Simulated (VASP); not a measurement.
# Si (a cell with a defect) in VASP: a series of runs, part 2 of 2

VASP 6.6.1.

## 3. Single point, PBE

Contents of INCAR:

```
SYSTEM = Si
PREC = Accurate
ENCUT = 520
EDIFF = 1E-6
ISMEAR = 0
SIGMA = 0.05
LREAL = Auto
LASPH = .True.
NELM = 100
ALGO = Normal
ISIF = 2
LWAVE = .False.
LCHARG = .False.
GGA = PE
NBANDS = 43
```

Contents of KPOINTS:

```
Automatic mesh
0
Gamma
  4 4 4
  0 0 0
```

Contents of POSCAR:

```
Si
1.0
    0.0000000000      0.0000000000      7.7220519843
    0.0000000000     -6.6915283344      3.8610259921
    6.6915283344      0.0000000000      3.8610259921
Si
15
Direct
    0.4884603482      0.8226591482      0.1773408018
    0.2461046888      0.3153759342      0.6846240158
    0.7477135139      0.3201382245      0.6798618750
    0.2448532628      0.6718161794      0.3281839201
    0.9961250218      0.8179657511      0.1820341989
    0.4982263305      0.1747969883      0.8252031112
    0.9955863596      0.1728732125      0.8271268869
    0.9150334977      0.3353709180      0.3269812053
    0.4259447132      0.3147558965      0.3263226113
    0.1818347665      0.8154739437      0.8211240729
    0.6745997687      0.8172366202      0.8183396567
    0.5773856709      0.6730188942      0.6646288826
    0.0670232711      0.6736773387      0.6852440535
    0.8184328330      0.1788758771      0.1845260064
    0.3101760936      0.1816602933      0.1827633298
```

Potentials or basis: VASP PAW PBE potentials, release 64 (Si).

On the command line:

```sh
cat potpaw_PBE.64/Si/POTCAR > POTCAR
mpirun -np 1 vasp_std > vasp.out
```

OUTCAR:

```text
SYSTEM = Si
   PREC = Accurate
   ENCUT = 520
   EDIFF = 1E-6
   ISMEAR = 0
   LREAL = Auto
   LASPH = .True.
   NELM = 100
   ISIF = 2
   GGA = PE

 ion  position               nearest neighbor table
   1  0.488  0.823  0.177-   4 2.36  15 2.40  11 2.40
   2  0.246  0.315  0.685-   6 2.36   7 2.36   9 2.40  13 2.40
   3  0.748  0.320  0.680-   8 2.36  12 2.36   6 2.37   7 2.37
   4  0.245  0.672  0.328-   1 2.36   5 2.37  13 2.39   9 2.39
   5  0.996  0.818  0.182-   4 2.37  14 2.42  10 2.42
   6  0.498  0.175  0.825-   2 2.36   3 2.37  15 2.39  11 2.39
   7  0.996  0.173  0.827-   2 2.36   3 2.37  14 2.39  10 2.39
   8  0.915  0.335  0.327-   3 2.36  15 2.37  14 2.37
   9  0.426  0.315  0.326-  14 2.36  15 2.36   4 2.39   2 2.40
  10  0.182  0.815  0.821-  13 2.36  12 2.37   7 2.39   5 2.42
  11  0.675  0.817  0.818-  13 2.36  12 2.37   6 2.39   1 2.40
  12  0.577  0.673  0.665-   3 2.36  11 2.37  10 2.37
  13  0.067  0.674  0.685-  10 2.36  11 2.36   4 2.39   2 2.40
  14  0.818  0.179  0.185-   9 2.36   8 2.37   7 2.39   5 2.42
  15  0.310  0.182  0.183-   9 2.36   8 2.37   6 2.39   1 2.40

[... 1300 lines left out ...]
  FORCE on cell =-STRESS in cart. coord.  units (eV):
  Direction    XX          YY          ZZ          XY          YZ          ZX
  --------------------------------------------------------------------------------------
  -------------------------------------------------------------------------------------
  Total       -4.3869135     -4.3869135     -3.3582030     -0.2152907      0.1108386      0.1108386
  in kB      -20.3276088    -20.3276088    -15.5608803     -0.9975908      0.5135920      0.5135920
  external PRESSURE =     -18.7386993 kB  Pullay stress =       0.0000000 kB

 VOLUME and BASIS-vectors are now :
 -----------------------------------------------------------------------------
  energy-cutoff  :      520.00
  volume of cell :      345.77
      direct lattice vectors                 reciprocal lattice vectors
     0.000000000  0.000000000  7.722051984    -0.074721345  0.074721345  0.129499258
     0.000000000 -6.691528334  3.861025992     0.000000000 -0.149442691  0.000000000
     6.691528334  0.000000000  3.861025992     0.149442691  0.000000000  0.000000000

 POSITION                                       TOTAL-FORCE (eV/Angst)
 -----------------------------------------------------------------------------------
      1.18668     -5.50485      7.63294        -0.000312     -0.000312     -0.031025
      4.58118     -2.11035      5.76146        -0.002922     -0.002922      0.005569
      4.54932     -2.14221      9.63491         0.019691      0.019691     -0.009226
      2.19605     -4.49548      5.75180         0.002403      0.002403     -0.008407
      1.21809     -5.47344     11.55316        -0.028139     -0.028139      0.077745
      5.52187     -1.16966      7.70836         0.007876      0.007876     -0.008680
      5.53474     -1.15679     11.54900        -0.001688     -0.001688      0.000905
      2.18800     -2.24414      9.62330         0.013552      0.000381     -0.001076
      2.18360     -2.10620      5.76439        -0.001800     -0.003323     -0.006575
      5.49457     -5.45677      7.72309         0.001140      0.000464     -0.023568
      5.47594     -5.46856     11.52430        -0.005479     -0.001845      0.017779
      4.44738     -4.50353      9.62330         0.000381      0.013552     -0.001076
      4.58533     -4.50793      5.76439        -0.003323     -0.001800     -0.006575
      1.23476     -1.19695      7.72308         0.000464      0.001140     -0.023568
      1.22297     -1.21558      3.80224        -0.001845     -0.005479      0.017779
 -----------------------------------------------------------------------------------
    total drift:                                0.001370      0.001342     -0.000124

  FREE ENERGIE OF THE ION-ELECTRON SYSTEM (eV)
  ---------------------------------------------------
  free  energy   TOTEN  =       -76.8682933106 eV

  energy  without entropy=      -76.8621593137  energy(sigma->0) =      -76.86522631
```

OSZICAR:

```text
N       E                     dE             d eps       ncg     rms          rms(c)
DAV:   1     0.147320220814E+03    0.14732E+03   -0.22297E+04  2064   0.113E+03
DAV:   2    -0.650286198954E+02   -0.21235E+03   -0.20207E+03  2507   0.165E+02
DAV:   3    -0.780663726151E+02   -0.13038E+02   -0.12782E+02  2672   0.370E+01
DAV:   4    -0.783687262221E+02   -0.30235E+00   -0.30078E+00  2712   0.686E+00
DAV:   5    -0.783754669619E+02   -0.67407E-02   -0.67348E-02  2600   0.106E+00    0.123E+01
DAV:   6    -0.772233038414E+02    0.11522E+01   -0.12012E+00  2437   0.322E+00    0.727E+00
DAV:   7    -0.768651479626E+02    0.35816E+00   -0.13575E+00  2560   0.342E+00    0.107E+00
DAV:   8    -0.768639462673E+02    0.12017E-02   -0.18186E-01  2402   0.147E+00    0.488E-01
DAV:   9    -0.768670898975E+02   -0.31436E-02   -0.12133E-02  2520   0.415E-01    0.236E-01
DAV:  10    -0.768677728961E+02   -0.68300E-03   -0.13044E-03  2514   0.125E-01    0.112E-01
DAV:  11    -0.768682751375E+02   -0.50224E-03   -0.65952E-04  2360   0.953E-02    0.244E-02
DAV:  12    -0.768682793264E+02   -0.41889E-05   -0.45872E-05  2573   0.235E-02    0.183E-02
DAV:  13    -0.768682929874E+02   -0.13661E-04   -0.26200E-05  2304   0.182E-02    0.723E-03
DAV:  14    -0.768682933106E+02   -0.32320E-06   -0.64376E-07  1821   0.327E-03
   1 F= -.76868293E+02 E0= -.76865226E+02  d E =-.613400E-02
```

It took 9.2 min on 1 thread of AMD EPYC 9R45 (Zen 5), shared host; peak memory 0.52 GiB.

Results:

| Quantity | Value |
| --- | --- |
| Free energy | -76.8683 eV |
| Pressure | -1.9 GPa |
| Largest force | 0.087 eV/Å |
| Band gap on the k mesh | zero (band 30 reaches 5.11 eV, above the bottom of band 31 at 4.59 eV) |

Forces on the atoms (eV/Å):
```
Si   0.000  0.000 -0.031
Si  -0.003 -0.003  0.006
Si   0.020  0.020 -0.009
Si   0.002  0.002 -0.008
Si  -0.028 -0.028  0.078
Si   0.008  0.008 -0.009
Si  -0.002 -0.002  0.001
Si   0.014  0.000 -0.001
Si  -0.002 -0.003 -0.007
Si   0.001  0.000 -0.024
Si  -0.005 -0.002  0.018
Si   0.000  0.014 -0.001
Si  -0.003 -0.002 -0.007
Si   0.000  0.001 -0.024
Si  -0.002 -0.005  0.018
```

Levels at points of the mesh, in eV from the Fermi level:
```csv
k point,band 26,band 27,band 28,band 29,band 30,band 31,band 32,band 33,band 34,band 35
"(0.00, 0.00, 0.00)",-1.43,-1.32,-0.85,-0.47,0.25,0.44,0.54,0.79,0.96,1.01
"(0.50, 0.00, 0.00)",-1.82,-1.57,-1.49,-1.25,-1.10,0.40,0.45,0.91,1.17,1.88
"(0.50, 0.50, 0.00)",-1.75,-1.45,-1.42,-1.13,-1.08,0.14,0.36,0.77,1.24,1.99
"(0.50, 0.00, 0.50)",-1.75,-1.45,-1.43,-1.14,-1.03,0.15,0.39,0.76,1.24,2.00
"(0.00, 0.50, 0.00)",-1.57,-1.48,-1.46,-1.08,-0.91,0.28,0.78,0.88,1.05,1.12
"(0.00, 0.50, 0.50)",-2.05,-1.94,-1.69,-1.55,-1.16,-0.27,0.41,1.06,1.11,1.54
```
